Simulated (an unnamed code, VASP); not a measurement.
# AlAs: VASP beside the unnamed code, part 2 of 2

One calculation is typed for both programs; each brings its own data sets. How far apart do they land? The cell is taken from a series of runs on this material, whose earlier steps may have relaxed, scaled, displaced or heated it; both programs get it as it stands.

VASP 6.6.1 and the unnamed code.

So far: The starting structure; VASP: zone-centre phonons, PBE.

## 3. The unnamed code: zone-centre phonons, PBE

Level of this step: the unnamed code beside VASP: Kohn-Sham DFT, plane waves, PBE (unnamed code).

The unnamed code runs on its PAW soft_1 files.

The same cell, functional and mesh now go to the unnamed code, which takes its cutoff from its data sets.

Contents of input.yaml:

```yaml
crystal:
  lattice:
    - [0.0, 2.978580052, 2.7515792566]
    - [2.978580052, 0.0, 2.7515792566]
    - [2.978580052, 2.978580052, 0.0]
  atoms:
    - { symbol: Al, position: [0.0, 0.0, 0.0] }
    - { symbol: As, position: [0.75, 0.75, 0.75] }
kpoints:
  mp_grid: { grid: [12, 12, 12] }
hamiltonian:
  xc: pbe
  pseudopotentials: { kind: paw, paw: { folder: soft_1 } }
scf:
  occupations: { method: fixed }
output:
  eigenvalues: true
phonons:
  method: dfpt
  dielectric: true
  rigid_motions: translations
```

On the command line:

```sh
$ dft run input.yaml --threads 4 --pin off --max-ram 10240MiB --backend cpu --events-out ev --progress --plain --runs-dir out
```

Numbers of over 12 decimals in the logs are rounded to 6 here.

What it wrote:

```text
Engine: dft, x86_64-unknown-linux-gnu
Pseudopotentials: kind: paw
Pseudopotential: Al, paw, valence charge 3, recommended cutoff 420 eV (normal), soft_1/Al.paw
Pseudopotential: As, paw, valence charge 15, recommended cutoff 420 eV (normal), soft_1/As.paw
Functional definition: PBE
  parameter kappa = 0.804
  parameter beta = 0.066725
  exchange = pbe_x(kappa = kappa, mu = beta*pi^2/3)
  correlation = pbe_c(beta = beta)
Crystal: 2 atoms, lattice volume = 48.824 Å³
Basis set: ecut = 420 eV, 941 PW (Γ), exchange–correlation on 60×60×60 points (8 copies of the dense FFT grid, shifted against one another)
Bands: 13, of which v1, the nominal top of the filled ones, is band 9 counted from 1 (8 counted from 0)
Symmetry: 8 space group operations
k-points: 868 of 1728 (irreducible under 1 space group operation, time reversal used)
Non-local potential: Al, projectors of the file, l = 0: 2, l = 1: 2, l = 2: 1
Non-local potential: As, projectors of the file, l = 0: 2, l = 1: 2, l = 2: 3, l = 3: 1
PAW form: soft (Blöchl's): semilocal exchange-correlation on the pseudo side does not see the compensation charge
PAW one-centre angular grid: Al, 110 points (default); XC on 64 Gauss nodes
PAW one-centre angular grid: As, 590 points (default); XC on 64 Gauss nodes
Initial density: superposition of atomic densities (chi_scale 0.1, normalization cell, long waves kept (reshape's long-wave potential 0.00 eV rms))
Initial wavefunctions: pseudopotential atomic-orbital guess
Functional: x = pbe(κ = 0.804, μ = 0.219515), c = pbe(β = 0.066725)
SCF iter   1: F=—  HF=-5394.690249 eV  |F-HF|=—  |Δ(HF+E_count)|=         —  Δρ=3.35e-2  dr2=6.35e-1  ethr=3.10e-3  ⟨swp⟩=4.6  Hψ=57744  notcnv=0  defer=1548
preconditioner: auto → none  [insulator: Δε(μ)=1.359 eV  Ē_g=9.681 eV  n_scr=14 (ndim 8)  ℏωp=15.0 eV  f_vac=0.000  ε∞_Penn≈3.4]
SCF iter   2: F=—  HF=-5394.587622 eV  |F-HF|=—  |Δ(HF+E_count)|=   1.03e-1  Δρ=1.56e-2  dr2=8.91e-2  ethr=3.10e-3  ⟨swp⟩=2.1  Hψ=20271  notcnv=0  defer=1635
SCF iter   3: F=—  HF=-5394.581091 eV  |F-HF|=—  |Δ(HF+E_count)|=   6.53e-3  Δρ=4.31e-3  dr2=1.07e-2  ethr=4.95e-4  ⟨swp⟩=3.0  Hψ=20886  notcnv=0  defer=1680
SCF iter   4: F=—  HF=-5394.578456 eV  |F-HF|=—  |Δ(HF+E_count)|=   2.63e-3  Δρ=7.22e-4  dr2=1.34e-4  ethr=5.96e-5  ⟨swp⟩=2.2  Hψ=20480  notcnv=0  defer=1736
SCF iter   5: F=—  HF=-5394.578502 eV  |F-HF|=—  |Δ(HF+E_count)|=   4.56e-5  Δρ=2.03e-4  dr2=8.21e-6  ethr=7.43e-7  ⟨swp⟩=2.7  Hψ=18734  notcnv=0  defer=1736
SCF iter   6: F=—  HF=-5394.578509 eV  |F-HF|=—  |Δ(HF+E_count)|=   7.21e-6  Δρ=2.08e-5  dr2=1.12e-7  ethr=4.56e-8  ⟨swp⟩=2.0  Hψ=14024  notcnv=0
SCF iter   7: F=—  HF=-5394.578509 eV  |F-HF|=—  |Δ(HF+E_count)|=   1.67e-7  Δρ=1.60e-6  dr2=1.43e-9  ethr=6.23e-10  ⟨swp⟩=2.0  Hψ=19074  notcnv=0
SCF iter   8: F=-5394.578509 eV  HF=-5394.578509 eV  |F-HF|=1.82e-12  |Δ(HF+E_count)|=   2.42e-9  Δρ=1.48e-7  dr2=1.10e-11  ethr=1.00e-12  ⟨swp⟩=8.2  Hψ=68505  notcnv=0
SCF 1 converged in 8 iterations: F = -5394.578509 eV  dr2 = 1.10e-11
  greatest PAW one-centre occupation: 0.999 electrons in one spin orbital (limit 2), on the As atom at site 1 (counted from 0), in its partial waves of l = 2
NSCF: frozen V_eff on 3 k-points
DFPT response loops at Γ: preconditioner auto → none (the input reference at scf.mixing.eps_inf says where Resta's filter doesn't serve); β = 0.50; Broyden in place of MSR1
── the response to a field inside a basis, on 14×14×14 k-points: an SCF that follows is theirs, and a resumed run solves both again ──
Bands: 10, of which v1, the nominal top of the filled ones, is band 9 counted from 1 (8 counted from 0)
k-points: 735
Initial density: handed on by an earlier stage of this run
Initial wavefunctions: pseudopotential atomic-orbital guess (no wavefunctions were taken with the density)
Eigensolver: Dense (735 Hₖ)
SCF iter   1: F=—  HF=-5394.577449 eV  |F-HF|=—  |Δ(HF+E_count)|=         —  Δρ=6.44e-5  dr2=7.45e-7  ethr=1.00e-1
preconditioner: auto → none  [insulator: Δε(μ)=1.210 eV  Ē_g=7.371 eV  n_scr=14 (ndim 8)  ℏωp=15.0 eV  f_vac=0.009  ε∞_Penn≈5.2]
SCF iter   2: F=—  HF=-5394.577450 eV  |F-HF|=—  |Δ(HF+E_count)|=   9.54e-7  Δρ=3.56e-5  dr2=2.53e-7  ethr=4.14e-9
SCF iter   3: F=-5394.577450 eV  HF=-5394.577450 eV  |F-HF|=1.13e-8  |Δ(HF+E_count)|=   4.33e-7  Δρ=8.31e-6  dr2=2.88e-8  ethr=1.41e-9
SCF 1 converged in 3 iterations: F = -5394.577450 eV  dr2 = 2.88e-8
DFPT response loops at Γ: mixed as the last ones told, above
WARN: field response: ε∞ stands inside a basis, on 14×14×14 points; the force constants stand on the 12×12×12 k-mesh, whose period is 12.00 times the interband length at k = (0.0000, 0.0000, 0.0000), direct gap 1.218 eV, under 14: take them and everything formed from them as unconverged, and compare with a denser kpoints.mp_grid
SCF converged after 8 iterations
Free energy (F): -5394.578509 eV
Harris-Foulkes:  -5394.578509 eV  (|F-HF|=1.82e-12)
Internal energy: -5394.578509 eV  (E = F + TS)
E sigma→0 (E₀):  -5394.578509 eV
Fermi energy:    5.576922 eV
--- Per-component energies (eV) ---
  E_band       = -283.329460
  E_kinetic    = 118.826625
  E_local      = -2435.703022  (includes V_loc(G=0)·N_el)
  E_nonlocal   = -383.403142
  E_hartree    = 1317.456089
  E_xc         = -107.339171
  E_vxc        = -101.929571  (∫ρ·V_xc dr)
  E_paw        = -2482.945025  (= ΣΔE_a)
  E_vpaw       = -116.032716  (= ΣTr[D̂ρ^β])
  E_aug_tail   = -0.000009  (compensation charges beyond the density's cutoff)
  E_ewald      = -1421.470853
  E_smearing   = -0.000000  (= −TS)
  E_closure    = 0.000000  (closes the sum)
  Σ components = -5394.578509   (vs F -5394.578509, Δ=0.00e0)
--- Band table (eV; the first three rows and the last of 868) ---
  k-point 0: bands = [... 5 lower, -6.1091, 5.2475, 5.2475, 5.5769, 6.7947, 9.4600, 9.6037, 9.6037]
  k-point 1: bands = [... 5 lower, -6.0469, 4.5292, 5.1616, 5.4265, 7.3957, 9.4885, 9.7224, 9.7749]
  k-point 2: bands = [... 5 lower, -5.8664, 3.2930, 4.9517, 5.2775, 7.7653, 9.8148, 9.9466, 10.3657]
  k-point 867: bands = [... 5 lower, -4.8541, 0.1125, 4.3113, 4.8575, 7.1331, 9.7068, 10.3923, 13.0113]
--- Phonons (Γ-DFPT): 4 representative perturbations + reference, on 868 of 1728 k-points (Σ response iterations 12) ---
  k mesh reduced under 1 symmetry operation, with k and −k counted as one. Each operation leaves every solved perturbation unchanged. A smaller set is not considered because the run solves the response to a homogeneous field
  ASR residual: 7.810e-5 → 0.000e0 eV/Å²; symmetrization residual: 1.129e-6 eV/Å²
  ASR residual per site (eV/Å²): 1.93e-5 7.81e-5
  Γ frequencies (cm⁻¹): 0.00 0.00 0.00 324.95 328.67 328.67
  ε∞ (high-frequency dielectric tensor):
       10.127178    -0.000000     0.000000
       -0.000000    10.127178     0.000000
        0.000000     0.000000     9.727279
  ε⁰ (static dielectric tensor: ions relaxed, cell fixed):
       12.701032    -0.000000     0.000000
       -0.000000    12.701032     0.000000
        0.000000     0.000000    11.575635
  ε⁰ − ε∞ (ionic part):
        2.573855    -0.000000    -0.000000
       -0.000000     2.573855     0.000000
       -0.000000     0.000000     1.848356
  softest optical mode at Γ: 324.95 cm⁻¹; the repairs (sum rule, projections) moved no ω² at Γ by more than (0.59 cm⁻¹)²
  Born effective charges Z* (e; rows j = field, columns β = displacement):
    site 0:
         2.33936    0.00000   -0.00000
         0.00000    2.33936    0.00000
        -0.00000    0.00000    1.96002
    site 1:
        -2.33936    0.00000    0.00000
         0.00000   -2.33936   -0.00000
         0.00000   -0.00000   -1.96002
  Z* charge neutrality: 3.209e-4 e pre-enforcement
  solved inside a basis spanned on kpoints, on 14×14×14 k-points transformed towards the longest dipole: ε∞ is read to err by 2.8e-2, Z* by 1.6e-2 e (field_mesh: kpoints solves on kpoints); Z* is corrected for what the basis lacks
  optical modes at Γ without the LO–TO term, one row a degenerate level:
      ω (cm⁻¹)  modes    IR ((D/Å)²/amu)
        324.95      1             4.4678
        328.67      2            12.7291
  optical modes at Γ + LO–TO along q̂ = [1.0000, 0.0000, 0.0000]:
      ω (cm⁻¹)  modes    IR ((D/Å)²/amu)
        324.95      1             4.4678
        328.67      1             6.3646
        368.07      1             6.3646
  optical modes at Γ + LO–TO along q̂ = [0.0000, 1.0000, 0.0000]:
      ω (cm⁻¹)  modes    IR ((D/Å)²/amu)
        324.95      1             4.4678
        328.67      1             6.3646
        368.07      1             6.3646
  optical modes at Γ + LO–TO along q̂ = [0.0000, 0.0000, 1.0000]:
      ω (cm⁻¹)  modes    IR ((D/Å)²/amu)
        328.67      2            12.7291
        354.48      1             4.4678
```

It took 1.7 min on 4 threads of Intel Xeon Platinum 8375C at 2.90GHz (Ice Lake), shared host; peak memory 2.3 GiB.

The column dr2 measures how far the density is from self-consistency, as an energy; F and HF (Harris–Foulkes) agree once it is small.

## 4. Differences

Known differences besides the potentials themselves: fixed occupations in the unnamed code, narrow Gaussian smearing in VASP; VASP's response is taken on the typed mesh, the unnamed code refines its own for the field response alone; the data sets hold 18 valence electrons in the unnamed code (on its PAW soft_1 files) and 8 in VASP; the cutoff is 420 eV in the unnamed code and 500 eV in VASP. Total energies have different zeros and are not compared.

Both answers:

```
                                     quantity  unnamed  VASP  difference
                                        ε∞ xx   10.13  10.24     -1.08 %
                                        ε∞ yy   10.13  10.24     -1.08 %
                                        ε∞ zz    9.73   9.91     -1.82 %
Born charge of Al1 (mean of the diagonal) (e)    2.21   2.20       +0.01
Born charge of As2 (mean of the diagonal) (e)   -2.21  -2.20       -0.01
                        optical mode 1 (cm⁻¹)   324.9  326.2     -0.37 %
                   optical mode 2 to 3 (cm⁻¹)   328.7  330.0     -0.42 %
```

Modes are paired by rising frequency, not by their patterns, so a pair may set unlike modes beside each other; they are those without the splitting of longitudinal modes.

## 5. Outcome

```json
{"r.m.s. difference of the optical zone-centre modes, each program's sorted by frequency (zone-centre phonons, PBE)": "1.3 cm⁻¹", "difference in ε∞ zz (zone-centre phonons, PBE)": "-1.8 %"}
```

The r.m.s. difference of the optical zone-centre modes, each program's sorted by frequency is 1.3 cm⁻¹ (zone-centre phonons, PBE). The data sets hold unlike numbers of valence electrons (18 in the unnamed code and 8 in VASP), so part of the differences may come from the potentials. Among the rows given in per cent, the largest difference of the zone-centre phonons, PBE pair is in ε∞ zz, -1.8 %. How closely two codes agree says nothing of how well the functional describes the real material.

[Lines on the potential files, build, host, timing and source positions are cut from VASP's logs without a mark.]

[Logs are printed without paths, hosts, clocks, repeated set-up lines and the standing remarks that a program may print on its own settings, such as how far it seeks lower states.]

[Hosts, paths, dates, database ids (printed as entryN), source tags and the programs' standing remarks are cut or masked in the printed files.]

[VASP runs that did not converge can be left out without a line of their own.]
